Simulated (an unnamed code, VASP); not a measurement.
# GaPO4 in two plane-wave programs

Wanted: the spread between two codes on one cell, functional and k mesh. The two relaxations start from unlike cells of this crystal (the structure described is the unnamed code's start), so only their ends are compared.

Calculated with the unnamed code; plane waves, with VASP 6.6.1 beside it; PBE.

## (1) Set-up

It takes space group P3_121 (No. 152, trigonal). Conventional cell: a = 4.899 Å, b = 4.899 Å, c = 11.034 Å, α = 90.00°, β = 90.00°, γ = 120.00°. Nearest to Ga lie 4 O at 1.81 to 1.82 Å. Nearest to P lie 4 O at 1.52 to 1.53 Å. Nearest to O lie 1 P at 1.53 Å and 1 Ga at 1.81 Å. Nearest to O lie 1 P at 1.52 Å and 1 Ga at 1.82 Å. Farther neighbours and most contacts between anions are not listed.

## (2) VASP: relaxation of cell and atoms, PBE

The relaxed volume is the usual yardstick between codes: in a stiff, nearly cubic crystal its relative difference is about their pressure difference at one cell divided by the bulk modulus.

Lines of VASP's logs that name or quote its potential files are left out.

INCAR reads:

```
SYSTEM = GaPO4
PREC = Accurate
ENCUT = 600
EDIFF = 1E-07
NELM = 120
ISMEAR = 0
SIGMA = 0.02
LREAL = .FALSE.
ALGO = Normal
GGA = PE
NBANDS = 81
LORBIT = 11
LWAVE = .FALSE.
LCHARG = .FALSE.
ISIF = 3
IBRION = 2
NSW = 80
EDIFFG = -0.005
LASPH = .TRUE.
GGA_COMPAT = .FALSE.
NELMIN = 4
EFERMI = MIDGAP
KPAR = 4
```

POSCAR reads:

```
GaPO4
1.0
    5.0025052853      0.0000000000      0.0000000000
   -2.5012526426      4.3322961774      0.0000000000
    0.0000000000      0.0000000000     11.2485205465
Ga P O
3 3 12
Direct
    0.4601438957      0.0000000904      0.3333333333
    0.9999999320      0.4601440542      0.6666666667
    0.5398559682      0.5398561267      0.0000000000
    0.4612725932      0.0000000904      0.8333333333
    0.9999999320      0.4612727517      0.1666666667
    0.5387272707      0.5387274292      0.5000000000
    0.4080855193      0.3123835079      0.3939046396
    0.6876165146      0.0957022604      0.7272379729
    0.9042977620      0.5919145031      0.0605713062
    0.3123833494      0.4080856778      0.6060953604
    0.0957021019      0.6876166730      0.2727620271
    0.5919143446      0.9042979205      0.9394286938
    0.4115840451      0.2675592476      0.8736485432
    0.7324407748      0.1440250465      0.2069818765
    0.8559749759      0.5884159772      0.5403152098
    0.2675590892      0.4115842037      0.1263514568
    0.1440248880      0.7324409333      0.7930181235
    0.5884158187      0.8559751344      0.4596847902
```

KPOINTS reads:

```
Automatic mesh
0
Gamma
6 6 2
0 0 0
```

PAW data sets: Ga_d, P and O (PBE family, release 64).

On the command line:

```
> mpirun -np 4 vasp_std
```

Numbers of over 12 decimals in the logs are rounded to 6 here.

The log of the run:

```text
[banner, memory and clock lines left out]
running    4 mpi-ranks, on    1 nodes
 distrk:  each k-point on    1 cores,    4 groups
 distr:  one band on    1 cores,    1 groups

 POSCAR found type information on POSCAR GaP O
 POSCAR found :  3 types and      18 ions
|                                                                             |
|               ----> ADVICE to this user running VASP <----                  |
|                                                                             |
|     You have a (more or less) 'large supercell' and for larger cells it     |
|     might be more efficient to use real-space projection operators.         |
|     Therefore, try LREAL= Auto in the INCAR file.                           |
|     Mind: For very accurate calculation, you might also keep the            |
|     reciprocal projection scheme (i.e. LREAL=.FALSE.).                      |
|                                                                             |

 LDA part: xc-table for (Slater+PW92), standard interpolation
 POSCAR, INCAR and KPOINTS ok, starting setup
 FFT: planning ... GRIDC
 FFT: planning ... GRID_SOFT
 FFT: planning ... GRID
 WAVECAR not read
 entering main loop
       N       E                     dE             d eps       ncg     rms          rms(c)
DAV:   1     0.191721699951E+04    0.19172E+04   -0.61000E+04  2777   0.228E+03
DAV:   2     0.278333444674E+03   -0.16389E+04   -0.14883E+04  2596   0.733E+02
DAV:   3    -0.107184246198E+03   -0.38552E+03   -0.37570E+03  2616   0.254E+02
DAV:   4    -0.138883004906E+03   -0.31699E+02   -0.31362E+02  2976   0.810E+01
DAV:   5    -0.140052599875E+03   -0.11696E+01   -0.11653E+01  3205   0.144E+01    0.401E+01
DAV:   6    -0.121918547333E+03    0.18134E+02   -0.62375E+01  3960   0.624E+01    0.198E+01
DAV:   7    -0.122439396855E+03   -0.52085E+00   -0.84719E+00  2680   0.103E+01    0.629E+00
DAV:   8    -0.122397833413E+03    0.41563E-01   -0.74912E-01  3520   0.517E+00    0.215E+00
DAV:   9    -0.122404418378E+03   -0.65850E-02   -0.13374E-01  4048   0.382E+00    0.458E-01
DAV:  10    -0.122406255210E+03   -0.18368E-02   -0.20801E-02  3215   0.112E+00    0.253E-01
DAV:  11    -0.122406936800E+03   -0.68159E-03   -0.29436E-03  3456   0.286E-01    0.113E-01
DAV:  12    -0.122407108346E+03   -0.17155E-03   -0.40570E-04  2654   0.111E-01    0.336E-02
DAV:  13    -0.122407146943E+03   -0.38597E-04   -0.65998E-05  3968   0.903E-02    0.116E-02
DAV:  14    -0.122407149356E+03   -0.24135E-05   -0.16559E-05  2704   0.223E-02    0.428E-03
DAV:  15    -0.122407151230E+03   -0.18737E-05   -0.25073E-06  3448   0.175E-02    0.570E-03
DAV:  16    -0.122407151143E+03    0.87199E-07   -0.11801E-06  3031   0.936E-03    0.997E-04
DAV:  17    -0.122407151165E+03   -0.22144E-07   -0.16039E-07  1952   0.213E-03
   1 F= -.12240715E+03 E0= -.12240715E+03  d E =-.122407E+03
[...]
2 F= -.12240715E+03 E0= -.12240715E+03  d E =-.152375E-06
[...]
3 F= -.12240718E+03 E0= -.12240718E+03  d E =-.249032E-04
[...]
4 F= -.12240719E+03 E0= -.12240719E+03  d E =-.936494E-05
[...]
5 F= -.12240719E+03 E0= -.12240719E+03  d E =-.103800E-04
 curvature:  -0.41 expect dE=-0.788E-05 dE for cont linesearch -0.135E-06
 trial: gam= 0.60633 g(F)=  0.181E-04 g(S)=  0.991E-06 ort = 0.357E-05 (trialstep = 0.854E+00)
 search vector abs. value=  0.378E-04
 bond charge predicted
       N       E                     dE             d eps       ncg     rms          rms(c)
DAV:   1    -0.122407219196E+03   -0.32652E-04   -0.67603E-03  2522   0.370E-01    0.461E-02
DAV:   2    -0.122407203884E+03    0.15313E-04   -0.27204E-04  3062   0.997E-02    0.171E-02
DAV:   3    -0.122407199493E+03    0.43907E-05   -0.28550E-05  3385   0.282E-02    0.649E-03
DAV:   4    -0.122407198709E+03    0.78428E-06   -0.37609E-06  3703   0.111E-02    0.308E-03
DAV:   5    -0.122407198744E+03   -0.34874E-07   -0.66188E-07  2831   0.461E-03
   6 F= -.12240720E+03 E0= -.12240720E+03  d E =-.122956E-04
 trial-energy change:   -0.000012  1 .order   -0.000012   -0.000018   -0.000006
 step:   1.2764(harm=  1.2764)  dis= 0.00043  next Energy=  -122.407200 (dE=-0.136E-04)
 reached required accuracy - stopping structural energy minimisation
```

From OUTCAR (step 2):

```text
ion  position               nearest neighbor table
   1  0.460  0.000  0.333-  11 1.84   7 1.84  14 1.85  18 1.85
   2  1.000  0.460  0.667-   8 1.84  10 1.84  17 1.85  15 1.85
   3  0.540  0.540  0.000-  12 1.84   9 1.84  13 1.85  16 1.85
   4  0.461  0.000  0.833-  17 1.55  13 1.55   8 1.55  12 1.55
   5  1.000  0.461  0.167-  14 1.55  16 1.55  11 1.55   9 1.55
   6  0.539  0.539  0.500-  18 1.55  15 1.55   7 1.55  10 1.55
   7  0.408  0.312  0.394-   6 1.55   1 1.84
   8  0.688  0.096  0.727-   4 1.55   2 1.84
   9  0.904  0.592  0.061-   5 1.55   3 1.84
  10  0.312  0.408  0.606-   6 1.55   2 1.84
  11  0.096  0.688  0.273-   5 1.55   1 1.84
  12  0.592  0.904  0.939-   4 1.55   3 1.84
  13  0.412  0.268  0.874-   4 1.55   3 1.85
  14  0.732  0.144  0.207-   5 1.55   1 1.85
  15  0.856  0.588  0.540-   6 1.55   2 1.85
  16  0.268  0.412  0.126-   5 1.55   3 1.85
  17  0.144  0.732  0.793-   4 1.55   2 1.85
  18  0.588  0.856  0.460-   6 1.55   1 1.85

  LATTYP: Found a hexagonal cell.
 ALAT       =     5.0025052853
 C/A-ratio  =     2.2485774437

 Subroutine GETGRP returns: Found  6 space group operations
 (whereof  2 operations were pure point group operations)

The static configuration has the point symmetry C_2 .
 The point group associated with its full space group is D_3 .

 Found     14 irreducible k-points:

   k-points           NKPTS =     14   k-points in BZ     NKDIM =     14   number of bands    NBANDS=     81

   dimension x,y,z NGX =    40 NGY =   40 NGZ =   90
   dimension x,y,z NGXF=    80 NGYF=   80 NGZF=  180

   ENCUT  =  600.0 eV  44.10 Ry    6.64 a.u.   9.99  9.99 22.47*2*pi/ulx,y,z

   NELECT =     126.0000    total number of electrons

 k-points in reciprocal lattice and weights: Automatic mesh
   0.00000000  0.00000000  0.00000000       0.014
   0.16666667 -0.00000000  0.00000000       0.083
   0.33333333  0.00000000  0.00000000       0.083
   0.50000000 -0.00000000  0.00000000       0.042
   0.16666667  0.16666667  0.00000000       0.083
   0.33333333  0.16666667  0.00000000       0.167
   0.33333333  0.33333333  0.00000000       0.028
   0.00000000  0.00000000  0.50000000       0.014
   0.16666667 -0.00000000  0.50000000       0.083
[...]
0.33333333  0.16666667  0.50000000       0.167
   0.33333333  0.33333333  0.50000000       0.028

 average (electrostatic) potential at core
       1 -67.8213       2 -67.8213       3 -67.8213       4 -88.2606       5 -88.2606
       6 -88.2606       7 -73.2575       8 -73.2575       9 -73.2575      10 -73.2575
      11 -73.2575      12 -73.2575      13 -73.2810      14 -73.2810      15 -73.2810
      16 -73.2809      17 -73.2810      18 -73.2810

 E-fermi :   2.6249

 k-point     1 :       0.0000    0.0000    0.0000
  band No.  band energies     occupation
    ...
     59       0.0009      2.00000
     60       0.0009      2.00000
     61       0.2794      2.00000
     62       0.2977      2.00000
     63       0.2977      2.00000
     64       4.8370      0.00000
     65       6.4928      0.00000
     66       6.4928      0.00000
     67       8.8064      0.00000
     68       8.8064      0.00000
    ...

 k-point     2 :       0.1667   -0.0000    0.0000
  band No.  band energies     occupation
    ...
     59      -0.0377      2.00000
     60       0.0040      2.00000
     61       0.2565      2.00000
     62       0.2910      2.00000
     63       0.3407      2.00000
     64       5.2207      0.00000
     65       6.5292      0.00000
     66       6.6524      0.00000
     67       8.7170      0.00000
     68       8.8333      0.00000
    ...

 k-point     3 :       0.3333    0.0000    0.0000
  band No.  band energies     occupation
    ...
     59      -0.0279      2.00000
     60       0.0494      2.00000
     61       0.2550      2.00000
     62       0.3336      2.00000
     63       0.3812      2.00000
     64       6.0282      0.00000
     65       6.5692      0.00000
     66       6.9177      0.00000
     67       8.5155      0.00000
     68       8.8470      0.00000
    ...

  Total        0.0251985      0.0251985      0.0240585      0.0000000      0.0000000     -0.0000000
  in kB        0.1657422      0.1657422      0.1582434      0.0000000      0.0000000     -0.0000000
  external PRESSURE =       0.1632426 kB  Pullay stress =       0.0000000 kB

  energy-cutoff  :      600.00
  volume of cell :      243.59
      direct lattice vectors                 reciprocal lattice vectors
     5.001167078 -0.000000000 -0.000000000     0.199953328  0.115443120 -0.000000000
    -2.500583539  4.331137256  0.000000000     0.000000000  0.230886241 -0.000000000
     0.000000000  0.000000000 11.245517222     0.000000000  0.000000000  0.088924322

 POSITION                                       TOTAL-FORCE (eV/Angst)
 -----------------------------------------------------------------------------------
      2.30150      0.00000      3.74851        -0.001619      0.000000      0.000000
      3.85042      1.99316      7.49701         0.000809     -0.001402      0.000000
      1.34983      2.33798     11.24552         0.000809      0.001402      0.000000
      2.30695      0.00000      9.37126         0.001655     -0.000000      0.000000
      3.84769      1.99788      1.87425        -0.000827      0.001433      0.000000
      1.34711      2.33326      5.62276        -0.000827     -0.001433      0.000000
      1.25923      1.35292      4.42930        -0.003191      0.001888     -0.000255
      3.19989      0.41407      8.17781        -0.000039     -0.003707     -0.000255
      3.04263      2.56415      0.68080         0.003230      0.001820     -0.000255
      0.54205      1.76698      6.81621         0.003230     -0.001820      0.000255
     -1.24135      2.97822      3.06771        -0.003191     -0.001888      0.000255
      0.69931      3.91707     10.56472        -0.000039      0.003707      0.000255
      1.38910      1.15893      9.82450        -0.001624      0.001353     -0.002887
      3.30295      0.62354      2.32749        -0.000360     -0.002083     -0.002887
      2.80969      2.54867      6.07599         0.001984      0.000730     -0.002887
      0.30911      1.78247      1.42102         0.001984     -0.000730      0.002887
     -1.11148      3.17221      8.91803        -0.001624     -0.001353      0.002887
      0.80237      3.70760      5.16953        -0.000360      0.002083      0.002887
 -----------------------------------------------------------------------------------
    total drift:                                0.005930     -0.004389     -0.000511

  FREE ENERGIE OF THE ION-ELECTRON SYSTEM (eV)
  ---------------------------------------------------
  free  energy   TOTEN  =      -122.4071987437 eV

  energy  without entropy=     -122.4071987437  energy(sigma->0) =     -122.40719874

 reached required accuracy - stopping structural energy minimisation

 total charge
# of ion       s       p       d       tot
------------------------------------------
    1        0.673   0.795  10.268  11.737
    2        0.673   0.795  10.268  11.737
    3        0.673   0.795  10.268  11.737
    4        0.902   1.487   0.000   2.389
    5        0.902   1.487   0.000   2.389
    6        0.902   1.487   0.000   2.389
    7        1.552   3.619   0.000   5.171
    8        1.552   3.619   0.000   5.171
    9        1.552   3.619   0.000   5.171
   10        1.552   3.619   0.000   5.171
   11        1.552   3.619   0.000   5.171
   12        1.552   3.619   0.000   5.171
   13        1.552   3.616   0.000   5.169
   14        1.552   3.616   0.000   5.169
   15        1.552   3.616   0.000   5.169
   16        1.552   3.616   0.000   5.169
   17        1.552   3.616   0.000   5.169
   18        1.552   3.616   0.000   5.169
--------------------------------------------------
tot         23.349  50.259  30.805 104.414

[... 3 further parts left out ...]
```

CONTCAR:

```
GaPO4
   1.00000000000000
     5.0011670776918118   -0.0000000000000154   -0.0000000000000000
    -2.5005835387959325    4.3311372560027497    0.0000000000000000
     0.0000000000000000    0.0000000000000000   11.2455172222711877
  Ga              P               O
     3     3    12
Direct
     0.4601928700754973    0.0000000904000004    0.3333333332999970
     0.9999999320000019    0.4601930285754988    0.6666666667000030
     0.5398069938245035    0.5398071523245036    1.0000000000000000
     0.4612827729038747    0.0000000904000004    0.8333333332999970
     0.9999999320000013    0.4612829314038749    0.1666666667000030
     0.5387170909961267    0.5387172494961276    0.5000000000000000
     0.4079723519946424    0.3123703127073376    0.3938729118604052
     0.6876297097926660    0.0956022882873072    0.7272062451604021
     0.9043977341126943    0.5920276704053599    0.0605395784604063
     0.3123701542073366    0.4079725104946427    0.6061270881395949
     0.0956021297873070    0.6876298681926649    0.2727937548395978
     0.5920275119053591    0.9043978926126954    0.9394604215395937
     0.4115466193812451    0.2675810356962063    0.8736367765234524
     0.7324189867037884    0.1439658326850350    0.2069701098234566
     0.8560341897149601    0.5884534029187545    0.5403034431234536
     0.2675808772962079    0.4115467779812481    0.1263632234765476
     0.1439656741850339    0.7324191452037891    0.7930298901765435
     0.5884532444187538    0.8560343482149603    0.4596965568765464
```

The run keeps the 6 symmetry operations of its start, so it cannot find a distortion of lower symmetry.

[end of part 1 of 2]

[Lines on the potential files, build, host, timing and source positions are cut from VASP's logs without a mark.]

[Logs are printed without paths, hosts, clocks, repeated set-up lines and the standing remarks that a program may print on its own settings, such as how far it seeks lower states.]

[Hosts, paths, dates, database ids (printed as entryN), source tags and the programs' standing remarks are cut or masked in the printed files.]

[VASP runs that did not converge can be left out without a line of their own.]
